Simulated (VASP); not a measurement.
# YIr2 (Fd-3m) in VASP: single point with r2SCAN

Aim: the single point of YIr2 with r2SCAN.

Program: VASP 6.6.1. These are calculated values, not measurements. Logs are shortened: lines on timing, memory, paths and dates and some standing lists are left out, and cuts for length are marked.

### 1 The cell of the first run

Symmetry: Fd-3m, No. 227, cubic system. The conventional cell has a = 7.465 Å, b = 7.465 Å, c = 7.465 Å, α = 90.00°, β = 90.00°, γ = 90.00°. Within 4.1 Å of Y (site symmetry -43m) lie 12 Ir at 3.09 Å and 4 Y at 3.23 Å. Within 3.5 Å of Ir (site symmetry -3m) lie 6 Ir at 2.64 Å and 6 Y at 3.09 Å.

### 2 Single point, r2SCAN

Contents of POSCAR:

```
YIr2
1.0
    0.0000000000      3.7325222300      3.7325222300
    3.7325222300      0.0000000000      3.7325222300
    3.7325222300      3.7325222300      0.0000000000
Y Ir
2 4
Direct
    0.0000000000      0.0000000000      0.0000000000
    0.2500000000      0.2500000000      0.2500000000
    0.6250000000      0.6250000000      0.6250000000
    0.1250000000      0.6250000000      0.6250000000
    0.6250000000      0.6250000000      0.1250000000
    0.6250000000      0.1250000000      0.6250000000
```

Contents of INCAR.step1:

```
SYSTEM = YIr2
ALGO = Normal ; EDIFF = 1E-5
ENCUT = 620 ; GGA = PE
GGA_COMPAT = .FALSE. ; ISMEAR = -1
LASPH = .TRUE. ; LCHARG = .FALSE.
LREAL = .FALSE. ; LWAVE = .TRUE.
NBANDS = 54 ; NELM = 120
PREC = Accurate ; SIGMA = 0.1
```

Contents of INCAR.step2:

```
SYSTEM = YIr2
ALGO = Normal ; EDIFF = 1E-6
ENCUT = 620 ; GGA_COMPAT = .FALSE.
ISIF = 2 ; ISMEAR = -1
ISTART = 1 ; LASPH = .TRUE.
LCHARG = .FALSE. ; LMIXTAU = .TRUE.
LREAL = .FALSE. ; LWAVE = .FALSE.
METAGGA = R2SCAN ; NBANDS = 54
NELM = 120 ; PREC = Accurate
SIGMA = 0.1
```

Contents of KPOINTS:

```
k-points
0
G
  8 8 8
  0 0 0
```

Potentials or basis: VASP PAW PBE potentials, release 64 (Y_sv, Ir_sv_GW).

Launch:

```console
> cat potpaw_PBE.64/Y_sv/POTCAR potpaw_PBE.64/Ir_sv_GW/POTCAR > POTCAR
> cp INCAR.step1 INCAR
> mpirun -np 1 vasp_std > vasp.out
> cp INCAR.step2 INCAR
> mpirun -np 1 vasp_std > vasp.out
```

OUTCAR:

```text
SYSTEM = YIr2
   EDIFF = 1E-6
   ENCUT = 620
   ISIF = 2
   ISMEAR = -1
   ISTART = 1
   LASPH = .TRUE.
   LREAL = .FALSE.
   METAGGA = R2SCAN
   NELM = 120
   PREC = Accurate

 ion  position               nearest neighbor table
   1  0.000  0.000  0.000-   4 3.09   5 3.09   6 3.09   3 3.09   4 3.09   5 3.09   3 3.09   4 3.09
                             6 3.09   3 3.09   5 3.09   6 3.09   2 3.23   2 3.23   2 3.23   2 3.23
   2  0.250  0.250  0.250-   4 3.09   5 3.09   6 3.09   3 3.09   4 3.09   6 3.09   3 3.09   4 3.09
                             5 3.09   3 3.09   5 3.09   6 3.09   1 3.23   1 3.23   1 3.23   1 3.23
   3  0.625  0.625  0.625-   4 2.64   5 2.64   6 2.64   5 2.64   6 2.64   4 2.64   1 3.09   2 3.09
                             1 3.09   2 3.09   1 3.09   2 3.09
   4  0.125  0.625  0.625-   3 2.64   5 2.64   6 2.64   3 2.64   5 2.64   6 2.64   1 3.09   2 3.09
                             2 3.09   1 3.09   2 3.09   1 3.09
   5  0.625  0.625  0.125-   3 2.64   3 2.64   4 2.64   6 2.64   6 2.64   4 2.64   1 3.09   2 3.09
                             1 3.09   2 3.09   1 3.09   2 3.09
   6  0.625  0.125  0.625-   3 2.64   5 2.64   3 2.64   4 2.64   5 2.64   4 2.64   1 3.09   2 3.09
                             1 3.09   2 3.09   1 3.09   2 3.09

  LATTYP: Found a face centered cubic cell.
 ALAT       =     7.4650444600

  Lattice vectors:

 A1 = (   0.0000000000,   3.7325222300,   3.7325222300)
 A2 = (   3.7325222300,   0.0000000000,   3.7325222300)
 A3 = (   3.7325222300,   3.7325222300,   0.0000000000)

Analysis of symmetry for initial positions (statically):
=====================================================================
 Subroutine PRICEL returns:
 Original cell was already a primitive cell.

 Routine SETGRP: Setting up the symmetry group for a
 face centered cubic supercell.

 Subroutine GETGRP returns: Found 48 space group operations
 (whereof 24 operations were pure point group operations)
 out of a pool of 48 trial point group operations.

The static configuration has the point symmetry T_d .
 The point group associated with its full space group is O_h .

Analysis of symmetry for dynamics (positions and initial velocities):
=====================================================================
 Subroutine PRICEL returns:
 Original cell was already a primitive cell.

 Routine SETGRP: Setting up the symmetry group for a
 face centered cubic supercell.

 Subroutine GETGRP returns: Found 48 space group operations
 (whereof 24 operations were pure point group operations)
 out of a pool of 48 trial point group operations.

The dynamic configuration has the point symmetry T_d .
 The point group associated with its full space group is O_h .

 Subroutine INISYM returns: Found 48 space group operations
 (whereof 24 operations are pure point group operations),
 and found     1 'primitive' translations

----------------------------------------------------------------------------------------

                                     Primitive cell

  volume of cell :     104.0009

  direct lattice vectors                    reciprocal lattice vectors
     0.000000000  3.732522230  3.732522230    -0.133957675  0.133957675  0.133957675
     3.732522230  0.000000000  3.732522230     0.133957675 -0.133957675  0.133957675
     3.732522230  3.732522230  0.000000000     0.133957675  0.133957675 -0.133957675

  length of vectors
     5.278583560  5.278583560  5.278583560     0.232021499  0.232021499  0.232021499

  position of ions in fractional coordinates (direct lattice)
     0.000000000  0.000000000  0.000000000
     0.250000000  0.250000000  0.250000000
     0.625000000  0.625000000  0.625000000
     0.125000000  0.625000000  0.625000000
     0.625000000  0.625000000  0.125000000
     0.625000000  0.125000000  0.625000000

  ion indices of the primitive-cell ions
   primitive index   ion index
                 1           1
                 2           2
                 3           3
                 4           4
                 5           5
                 6           6

----------------------------------------------------------------------------------------

 KPOINTS: k-points

Automatic generation of k-mesh.
 Grid dimensions read from file:
 generate k-points for:    8    8    8

 Generating k-lattice:

  Cartesian coordinates                     Fractional coordinates (reciprocal lattice)
    -0.016744709  0.016744709  0.016744709     0.125000000  0.000000000  0.000000000
     0.016744709 -0.016744709  0.016744709     0.000000000  0.125000000  0.000000000
     0.016744709  0.016744709 -0.016744709     0.000000000  0.000000000  0.125000000

  Length of vectors
     0.029002687  0.029002687  0.029002687

  Shift w.r.t. Gamma in fractional coordinates (k-lattice)
     0.000000000  0.000000000  0.000000000

 Subroutine IBZKPT returns following result:
 ===========================================

 Found     29 irreducible k-points:

 Following reciprocal coordinates:
            Coordinates               Weight
  0.000000  0.000000  0.000000      1.000000
  0.125000  0.000000  0.000000      8.000000
  0.250000  0.000000  0.000000      8.000000
  0.375000  0.000000  0.000000      8.000000
  0.500000  0.000000  0.000000      4.000000
  0.125000  0.125000  0.000000      6.000000
[... 16 lines left out ...]
  0.500000  0.250000  0.125000     48.000000
 -0.375000  0.250000  0.125000     24.000000
 [... further k-points ...]
   k-points           NKPTS =     29   k-points in BZ     NKDIM =     29   number of bands    NBANDS=     54
   number of dos      NEDOS =    301   number of ions     NIONS =      6
   total plane-waves  NPLWV = 110592
   dimension x,y,z NGX =    48 NGY =   48 NGZ =   48
   dimension x,y,z NGXF=    96 NGYF=   96 NGZF=   96
   ions per type =               2   4
   NGX,Y,Z   is equivalent  to a cutoff of  15.12, 15.12, 15.12 a.u.
   NGXF,Y,Z  is equivalent  to a cutoff of  30.23, 30.23, 30.23 a.u.
 SYSTEM =  YIr2
   PREC   = accura    normal or accurate (medium, high low for compatibility)
   ISTART =      1    job   : 0-new  1-cont  2-samecut
   ICHARG =      0    charge: 1-file 2-atom 10-const
   ISPIN  =      1    spin polarized calculation?
   LNONCOLLINEAR =      F non collinear calculations
   LSORBIT =      F    spin-orbit coupling
   LASPH  =      T    aspherical Exc in radial PAW
   ENCUT  =  620.0 eV  45.57 Ry    6.75 a.u.  10.72 10.72 10.72*2*pi/ulx,y,z
   NELM   =    120;   NELMIN=  2; NELMDL=  0     # of ELM steps
   EDIFF  = 0.1E-05   stopping-criterion for ELM
   LREAL  =      F    real-space projection
[... 7 lines left out ...]
   TEBEG  =    0.0;   TEEND  =   0.0 temperature during run
   PSTRESS=    0.0 pullay stress
   NELECT =      90.0000    total number of electrons
   NUPDOWN=      -1.0000    fix difference up-down
   EMIN   =  10.00;   EMAX   =-10.00  energy-range for DOS
   EFERMI =   0.00;   METHOD = LEGACY
   ISMEAR =    -1;   SIGMA  =   0.10  broadening in eV -4-tet -1-fermi 0-gaus
   EFERMI_NEDOS =   21; number of points for ismear=-14 and -15
   IALGO  =     38    algorithm
   IMIX   =      4    mixing-type and parameters
     AMIX     =   0.40;   BMIX     =  1.00
     AMIX_MAG =   1.60;   BMIX_MAG =  1.00
  volume/ion in A,a.u.               =      17.33       116.97
  Fermi-wavevector in a.u.,A,eV,Ry     =   1.560067  2.948099 33.113985  2.433809
  Thomas-Fermi vector in A             =   2.663333
   LORBIT       =      0    0 simple, 1 ext, 2 COOP (PROOUT), +10 PAW based schemes
   METAGGA = R2SCAN    functional components
   LHFCALC =     F    Hartree Fock is set to
   AEXX    =    0.0000 exact exchange contribution
   IVDW    =     0    specifies the selected vdW correction
   LEPSILON=     F    determine dielectric tensor
   LRPA    =     F    only Hartree local field effects (RPA)
 non-spin polarized calculation
  energy-cutoff  :      620.00
  volume of cell :      104.00
 maximum number of plane-waves:      3695
 NGX is ok and might be reduce to    48
   NGX = 21   NGY = 21   NGZ = 21

 number of electron      90.0000000 magnetization

 Free energy of the ion-electron system (eV)
  ---------------------------------------------------
  ext. energy  EPLUGINS =         0.00000000
  ---------------------------------------------------
  free energy    TOTEN  =      -257.49033071 eV

  energy without entropy =     -257.37616863  energy(sigma->0) =     -257.43324967

 E-fermi :   8.8334     XC(G=0): -13.8634

 val. band max:        8.8280827590   @ k =   0.1250   0.1250   0.0000
 cond. band min:       8.8370042244   @ k =   0.2500   0.1250   0.0000
 fundamental gap:      0.0089214654
 Fermi energy:         8.8333518086

 k-point     1 :       0.0000    0.0000    0.0000
  band No.  band energies     occupation
      1     -85.3301      2.00000
      2     -85.2568      2.00000
      3     -85.2568      2.00000
      4     -85.2568      2.00000
      5     -42.3195      2.00000
      6     -41.7708      2.00000
[... 46 lines left out ...]
     53      11.9380      0.00000
     54      11.9380      0.00000

 k-point     2 :       0.1250    0.0000    0.0000
  band No.  band energies     occupation
      1     -85.3279      2.00000
      2     -85.2588      2.00000
      3     -85.2566      2.00000
      4     -85.2566      2.00000
      5     -42.2971      2.00000
      6     -41.7674      2.00000
[... 46 lines left out ...]
     53      11.8498      0.00000
     54      12.3838      0.00000

 k-point     3 :       0.2500    0.0000    0.0000
  band No.  band energies     occupation
      1     -85.3225      2.00000
      2     -85.2644      2.00000
      3     -85.2566      2.00000
      4     -85.2566      2.00000
      5     -42.2389      2.00000
      6     -41.7551      2.00000
[... 46 lines left out ...]
     53      11.9257      0.00000
     54      12.8634      0.00000
[... 1084 lines left out ...]
 k-point    23 :       0.5000    0.2500    0.1250
  band No.  band energies     occupation
      1     -85.3104      2.00000
      2     -85.2764      2.00000
      3     -85.2566      2.00000
      4     -85.2565      2.00000
      5     -42.1165      2.00000
      6     -41.7984      2.00000
[... 46 lines left out ...]
     53      12.0167      0.00000
     54      13.4041      0.00000

 k-point    24 :      -0.3750    0.2500    0.1250
  band No.  band energies     occupation
      1     -85.3065      2.00000
      2     -85.2804      2.00000
      3     -85.2566      2.00000
      4     -85.2566      2.00000
      5     -42.0818      2.00000
      6     -41.8053      2.00000
[... 46 lines left out ...]
     53      12.3929      0.00000
     54      12.7203      0.00000

 [... further k-points ...]

------------------------ aborting loop because EDIFF is reached ----------------------------------------

  FORCE on cell =-STRESS in cart. coord.  units (eV):
  Direction    XX          YY          ZZ          XY          YZ          ZX
  --------------------------------------------------------------------------------------
  -------------------------------------------------------------------------------------
  Total        4.1694337      4.1694337      4.1694337     -0.0000000      0.0000000     -0.0000000
  in kB       64.2318526     64.2318526     64.2318526     -0.0000000      0.0000000     -0.0000000
  external PRESSURE =      64.2318526 kB  Pullay stress =       0.0000000 kB

 VOLUME and BASIS-vectors are now :
 -----------------------------------------------------------------------------
  energy-cutoff  :      620.00
  volume of cell :      104.00
      direct lattice vectors                 reciprocal lattice vectors
     0.000000000  3.732522230  3.732522230    -0.133957675  0.133957675  0.133957675
     3.732522230  0.000000000  3.732522230     0.133957675 -0.133957675  0.133957675
     3.732522230  3.732522230  0.000000000     0.133957675  0.133957675 -0.133957675

 POSITION                                       TOTAL-FORCE (eV/Angst)
 -----------------------------------------------------------------------------------
      0.00000      0.00000      0.00000        -0.000000     -0.000000     -0.000000
      1.86626      1.86626      1.86626         0.000000      0.000000      0.000000
      4.66565      4.66565      4.66565         0.000000     -0.000000     -0.000000
      4.66565      2.79939      2.79939        -0.000000     -0.000000     -0.000000
      2.79939      2.79939      4.66565        -0.000000     -0.000000     -0.000000
      2.79939      4.66565      2.79939         0.000000      0.000000      0.000000
 -----------------------------------------------------------------------------------
    total drift:                                0.000000      0.000000     -0.000000

  FREE ENERGIE OF THE ION-ELECTRON SYSTEM (eV)
  ---------------------------------------------------
  free  energy   TOTEN  =      -257.4903307122 eV

  energy  without entropy=     -257.3761686336  energy(sigma->0) =     -257.43324967
```

Run time: 12 min. Hardware: 1 thread of Intel Xeon 6975P-C (Granite Rapids), shared host; peak memory 0.49 GiB.

What came out:

* Free energy: -257.4903 eV
* Pressure: 6.4 GPa
* Band gap on the k mesh: zero (bands 45 and 46 overlap by 0.62 eV)

Levels at points of the mesh, in eV from the Fermi level:
```tsv
k point	band 42	band 43	band 44	band 45	band 46	band 47	band 48	band 49
(0.00, 0.00, 0.00)	-0.76	-0.72	-0.72	-0.04	-0.04	-0.04	1.21	2.51
(0.50, 0.00, 0.00)	-0.91	-0.91	-0.33	-0.33	1.16	1.16	1.19	1.82
(0.50, 0.50, 0.00)	-2.71	-0.69	-0.69	-0.59	-0.59	0.73	0.73	2.79
```

Caveat: the cell stands under pressure; the PAW data sets were made with another functional, which shifts forces and pressure a little; spin-orbit coupling is left out, which moves the levels of the heavy elements.
